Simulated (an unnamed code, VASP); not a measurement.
# Sb2Se3 (Antimonselite) in two plane-wave programs

Wanted: the spread between two codes on one cell, functional and k mesh. The cell is taken from a series of runs on this material, whose earlier steps may have relaxed, scaled, displaced or heated it; both programs get it as it stands.

Main program and level: unnamed code; plane waves, with VASP 6.6.1 beside it; PBE.

## 1. The structure

Symmetry: Pnma, No. 62, orthorhombic system. Conventional cell: a = 11.770 Å, b = 3.962 Å, c = 11.620 Å, α = 90.00°, β = 90.00°, γ = 90.00°. Sb has 6 Se at 2.66 to 3.26 Å nearest. Sb has 5 Se at 2.58 to 2.98 Å nearest. Nearest to Se lie 5 Sb at 2.58 to 3.22 Å. Nearest to Se lie 3 Sb at 2.66 to 3.26 Å. Nearest to Se lie 3 Sb at 2.66 to 2.78 Å. Farther neighbours and most contacts between anions are not listed.

## 2. VASP: single point, PBE

With cell and atoms fixed, the geometry can't cause a difference; cores, projectors, grids and the points listed under the comparison can.

Lines of VASP's logs that name or quote its potential files are left out.

Contents of INCAR:

```
SYSTEM = Sb2Se3
PREC = Accurate
ENCUT = 400
EDIFF = 1E-06
NELM = 120
ISMEAR = 0
SIGMA = 0.01
LREAL = .FALSE.
ALGO = Normal
GGA = PE
NBANDS = 76
LORBIT = 11
LWAVE = .FALSE.
LCHARG = .FALSE.
ISIF = 2
LASPH = .TRUE.
GGA_COMPAT = .FALSE.
EFERMI = MIDGAP
```

Contents of POSCAR:

```
Sb2Se3
1.0
   11.7700000000      0.0000000000      0.0000000000
    0.0000000000      3.9620000000      0.0000000000
    0.0000000000      0.0000000000     11.6200000000
Sb Se
8 12
Direct
    0.0305000000      0.2500000000      0.3280000000
    0.9695000000      0.7500000000      0.6720000000
    0.4695000000      0.7500000000      0.8280000000
    0.5305000000      0.2500000000      0.1720000000
    0.1478000000      0.7500000000      0.0397000000
    0.8522000000      0.2500000000      0.9603000000
    0.3522000000      0.2500000000      0.5397000000
    0.6478000000      0.7500000000      0.4603000000
    0.0534000000      0.2500000000      0.8732000000
    0.9466000000      0.7500000000      0.1268000000
    0.4466000000      0.7500000000      0.3732000000
    0.5534000000      0.2500000000      0.6268000000
    0.1302000000      0.7500000000      0.4434000000
    0.8698000000      0.2500000000      0.5566000000
    0.3698000000      0.2500000000      0.9434000000
    0.6302000000      0.7500000000      0.0566000000
    0.2132000000      0.2500000000      0.1935000000
    0.7868000000      0.7500000000      0.8065000000
    0.2868000000      0.7500000000      0.6935000000
    0.7132000000      0.2500000000      0.3065000000
```

Contents of KPOINTS:

```
Automatic mesh
0
Gamma
2 6 2
0 0 0
```

Potentials, in the order of the species: Sb and Se (PBE family, release 64).

Launch:

```console
$ export OMP_NUM_THREADS=3
$ mpirun -np 1 vasp_std
```

Numbers of over 12 decimals in the logs are rounded to 6 here.

Log:

```text
[banner, memory and clock lines left out]
running    1 mpi-ranks, on    1 nodes
 distrk:  each k-point on    1 cores,    1 groups
 distr:  one band on    1 cores,    1 groups
 Offloading initialized ...    1 GPUs detected
 POSCAR found type information on POSCAR SbSe
 POSCAR found :  2 types and      20 ions
|                                                                             |
|               ----> ADVICE to this user running VASP <----                  |
|                                                                             |
|     You have a (more or less) 'large supercell' and for larger cells it     |
|     might be more efficient to use real-space projection operators.         |
|     Therefore, try LREAL= Auto in the INCAR file.                           |
|     Mind: For very accurate calculation, you might also keep the            |
|     reciprocal projection scheme (i.e. LREAL=.FALSE.).                      |
|                                                                             |

 LDA part: xc-table for (Slater+PW92), standard interpolation
 POSCAR, INCAR and KPOINTS ok, starting setup
 FFT: planning ... GRIDC
 FFT: planning ... GRID_SOFT
 FFT: planning ... GRID
 WAVECAR not read
 entering main loop
       N       E                     dE             d eps       ncg     rms          rms(c)
DAV:   1     0.586222276989E+03    0.58622E+03   -0.35896E+04  2432   0.992E+02
DAV:   2    -0.170750322490E+02   -0.60330E+03   -0.57460E+03  2984   0.190E+02
DAV:   3    -0.805864717316E+02   -0.63511E+02   -0.62094E+02  2920   0.669E+01
DAV:   4    -0.821753055496E+02   -0.15888E+01   -0.15711E+01  3000   0.109E+01
DAV:   5    -0.822196693717E+02   -0.44364E-01   -0.44264E-01  3088   0.170E+00    0.126E+01
DAV:   6    -0.799973851031E+02    0.22223E+01   -0.38567E+00  2684   0.523E+00    0.848E+00
DAV:   7    -0.799889441824E+02    0.84409E-02   -0.14565E+00  2928   0.284E+00    0.264E+00
DAV:   8    -0.799760262515E+02    0.12918E-01   -0.92838E-02  2840   0.930E-01    0.116E+00
DAV:   9    -0.799796136446E+02   -0.35874E-02   -0.19776E-02  2904   0.456E-01    0.215E-01
DAV:  10    -0.799798676267E+02   -0.25398E-03   -0.13522E-03  2944   0.125E-01    0.995E-02
DAV:  11    -0.799802595487E+02   -0.39192E-03   -0.49616E-04  2964   0.657E-02    0.423E-02
DAV:  12    -0.799803392096E+02   -0.79661E-04   -0.76891E-05  2840   0.284E-02    0.172E-02
DAV:  13    -0.799803743150E+02   -0.35105E-04   -0.45027E-05  2692   0.190E-02    0.105E-02
DAV:  14    -0.799803788565E+02   -0.45414E-05   -0.37906E-06  2616   0.531E-03    0.356E-03
DAV:  15    -0.799803800836E+02   -0.12272E-05   -0.18124E-06  2044   0.374E-03    0.139E-03
DAV:  16    -0.799803801949E+02   -0.11125E-06   -0.19225E-07  1440   0.116E-03
   1 F= -.79980380E+02 E0= -.79980380E+02  d E =0.000000E+00
```

OUTCAR, selected parts (step 2):

```text
ion  position               nearest neighbor table
   1  0.031  0.250  0.328-  17 2.66  13 2.66  13 2.66  10 3.22  10 3.22  14 3.26
   2  0.969  0.750  0.672-  18 2.66  14 2.66  14 2.66   9 3.22   9 3.22  13 3.26
   3  0.469  0.750  0.828-  19 2.66  15 2.66  15 2.66  12 3.22  12 3.22  16 3.26
   4  0.531  0.250  0.172-  20 2.66  16 2.66  16 2.66  11 3.22  11 3.22  15 3.26
   5  0.148  0.750  0.040-  10 2.58  17 2.78  17 2.78   9 2.98   9 2.98
   6  0.852  0.250  0.960-   9 2.58  18 2.78  18 2.78  10 2.98  10 2.98
   7  0.352  0.250  0.540-  12 2.58  19 2.78  19 2.78  11 2.98  11 2.98
   8  0.648  0.750  0.460-  11 2.58  20 2.78  20 2.78  12 2.98  12 2.98
   9  0.053  0.250  0.873-   6 2.58   5 2.98   5 2.98   2 3.22   2 3.22
  10  0.947  0.750  0.127-   5 2.58   6 2.98   6 2.98   1 3.22   1 3.22
  11  0.447  0.750  0.373-   8 2.58   7 2.98   7 2.98   4 3.22   4 3.22
  12  0.553  0.250  0.627-   7 2.58   8 2.98   8 2.98   3 3.22   3 3.22
  13  0.130  0.750  0.443-   1 2.66   1 2.66   2 3.26
  14  0.870  0.250  0.557-   2 2.66   2 2.66   1 3.26
  15  0.370  0.250  0.943-   3 2.66   3 2.66   4 3.26
  16  0.630  0.750  0.057-   4 2.66   4 2.66   3 3.26
  17  0.213  0.250  0.194-   1 2.66   5 2.78   5 2.78
  18  0.787  0.750  0.806-   2 2.66   6 2.78   6 2.78
  19  0.287  0.750  0.694-   3 2.66   7 2.78   7 2.78
  20  0.713  0.250  0.306-   4 2.66   8 2.78   8 2.78

  LATTYP: Found a simple orthorhombic cell.
 ALAT       =     3.9620000000
 B/A-ratio  =     2.9328621908
 C/A-ratio  =     2.9707218576

 Subroutine GETGRP returns: Found  8 space group operations
 (whereof  2 operations were pure point group operations)

The static configuration has the point symmetry S_2 .
 The point group associated with its full space group is D_2h.

 Found     16 irreducible k-points:

   k-points           NKPTS =     16   k-points in BZ     NKDIM =     16   number of bands    NBANDS=     76

   dimension x,y,z NGX =    80 NGY =   28 NGZ =   80
   dimension x,y,z NGXF=   160 NGYF=   56 NGZF=  160

   ENCUT  =  400.0 eV  29.40 Ry    5.42 a.u.  19.19  6.46 18.95*2*pi/ulx,y,z

   NELECT =     112.0000    total number of electrons

 k-points in reciprocal lattice and weights: Automatic mesh
   0.00000000  0.00000000  0.00000000       0.042
   0.50000000  0.00000000  0.00000000       0.042
   0.00000000  0.16666667  0.00000000       0.083
   0.50000000  0.16666667  0.00000000       0.083
   0.00000000  0.33333333  0.00000000       0.083
   0.50000000  0.33333333  0.00000000       0.083
   0.00000000  0.50000000  0.00000000       0.042
   0.50000000  0.50000000  0.00000000       0.042
   0.00000000  0.00000000  0.50000000       0.042
[...]
0.00000000  0.50000000  0.50000000       0.042
   0.50000000  0.50000000  0.50000000       0.042

 average (electrostatic) potential at core
       1 -88.4309       2 -88.4309       3 -88.4309       4 -88.4309       5 -88.3507
       6 -88.3507       7 -88.3507       8 -88.3507       9 -53.2188      10 -53.2188
      11 -53.2188      12 -53.2188      13 -53.2590      14 -53.2590      15 -53.2590
      16 -53.2590      17 -53.3757      18 -53.3757      19 -53.3757      20 -53.3757

 E-fermi :   5.1159

 k-point     1 :       0.0000    0.0000    0.0000
  band No.  band energies     occupation
    ...
     52       4.1221      2.00000
     53       4.3094      2.00000
     54       4.4501      2.00000
     55       4.4899      2.00000
     56       4.5516      2.00000
     57       5.7353      0.00000
     58       5.8211      0.00000
     59       5.9573      0.00000
     60       6.0743      0.00000
     61       6.4509      0.00000
    ...

 k-point     2 :       0.5000    0.0000    0.0000
  band No.  band energies     occupation
    ...
     52       4.1564      2.00000
     53       4.4057      2.00000
     54       4.4057      2.00000
     55       4.6159      2.00000
     56       4.6159      2.00000
     57       5.7751      0.00000
     58       5.7751      0.00000
     59       6.0241      0.00000
     60       6.0241      0.00000
     61       6.4696      0.00000
    ...

 k-point     3 :       0.0000    0.1667    0.0000
  band No.  band energies     occupation
    ...
     52       4.0069      2.00000
     53       4.2724      2.00000
     54       4.4114      2.00000
     55       4.4489      2.00000
     56       4.4568      2.00000
     57       5.8868      0.00000
     58       6.0612      0.00000
     59       6.3590      0.00000
     60       6.6433      0.00000
     61       6.7401      0.00000
    ...

  Total       12.6868287     11.3228691     10.1369216      0.0000000     -0.0000000      0.0000000
  in kB       37.5116870     33.4788094     29.9722681      0.0000000     -0.0000000      0.0000000
  external PRESSURE =      33.6542548 kB  Pullay stress =       0.0000000 kB

  energy-cutoff  :      400.00
  volume of cell :      541.87
      direct lattice vectors                 reciprocal lattice vectors
    11.770000000  0.000000000  0.000000000     0.084961767  0.000000000  0.000000000
     0.000000000  3.962000000  0.000000000     0.000000000  0.252397779  0.000000000
     0.000000000  0.000000000 11.620000000     0.000000000  0.000000000  0.086058520

 POSITION                                       TOTAL-FORCE (eV/Angst)
 -----------------------------------------------------------------------------------
      0.35899      0.99050      3.81136        -0.448315     -0.000000     -0.165296
     11.41101      2.97150      7.80864         0.448315     -0.000000      0.165296
      5.52601      2.97150      9.62136         0.448315     -0.000000     -0.165296
      6.24399      0.99050      1.99864        -0.448315      0.000000      0.165296
      1.73961      2.97150      0.46131         0.223233      0.000000     -0.364227
     10.03039      0.99050     11.15869        -0.223233     -0.000000      0.364227
      4.14539      0.99050      6.27131        -0.223233     -0.000000     -0.364227
      7.62461      2.97150      5.34869         0.223233     -0.000000      0.364227
      0.62852      0.99050     10.14658         0.346377     -0.000000     -0.322542
     11.14148      2.97150      1.47342        -0.346377      0.000000      0.322542
      5.25648      2.97150      4.33658        -0.346377     -0.000000     -0.322542
      6.51352      0.99050      7.28342         0.346377     -0.000000      0.322542
      1.53245      2.97150      5.15231         0.189381      0.000000      0.296231
     10.23755      0.99050      6.46769        -0.189381     -0.000000     -0.296231
      4.35255      0.99050     10.96231        -0.189381     -0.000000      0.296231
      7.41745      2.97150      0.65769         0.189381     -0.000000     -0.296231
      2.50936      0.99050      2.24847         0.310533      0.000000      0.126476
      9.26064      2.97150      9.37153        -0.310533     -0.000000     -0.126476
      3.37564      2.97150      8.05847        -0.310533      0.000000      0.126476
      8.39436      0.99050      3.56153         0.310533      0.000000     -0.126476
 -----------------------------------------------------------------------------------
    total drift:                               -0.000000      0.000000     -0.000000

  FREE ENERGIE OF THE ION-ELECTRON SYSTEM (eV)
  ---------------------------------------------------
  free  energy   TOTEN  =       -79.9803801949 eV

  energy  without entropy=      -79.9803801949  energy(sigma->0) =      -79.98038019

 total charge
# of ion       s       p       d       tot
------------------------------------------
    1        1.287   0.954   0.061   2.302
    2        1.287   0.954   0.061   2.302
    3        1.287   0.954   0.061   2.302
    4        1.287   0.954   0.061   2.302
    5        1.291   0.951   0.065   2.306
    6        1.291   0.951   0.065   2.306
    7        1.291   0.951   0.065   2.306
    8        1.291   0.951   0.065   2.306
    9        1.483   2.303   0.031   3.816
   10        1.483   2.303   0.031   3.816
   11        1.483   2.303   0.031   3.816
   12        1.483   2.303   0.031   3.816
   13        1.482   2.304   0.028   3.814
   14        1.482   2.304   0.028   3.814
   15        1.482   2.304   0.028   3.814
   16        1.482   2.304   0.028   3.814
   17        1.487   2.294   0.032   3.813
   18        1.487   2.294   0.032   3.813
   19        1.487   2.294   0.032   3.813
   20        1.487   2.294   0.032   3.813
--------------------------------------------------
tot         28.121  35.223   0.866  64.211

[... 3 further parts left out ...]
```

The run ends at a pressure of 3.37 GPa, with forces up to 0.48 eV/Å.

(Continued in part 2 of 2.)

[Lines on the potential files, build, host, timing and source positions are cut from VASP's logs without a mark.]

[Logs are printed without paths, hosts, clocks, repeated set-up lines and the standing remarks that a program may print on its own settings, such as how far it seeks lower states.]

[Hosts, paths, dates, database ids (printed as entryN), source tags and the programs' standing remarks are cut or masked in the printed files.]

[VASP runs that did not converge can be left out without a line of their own.]
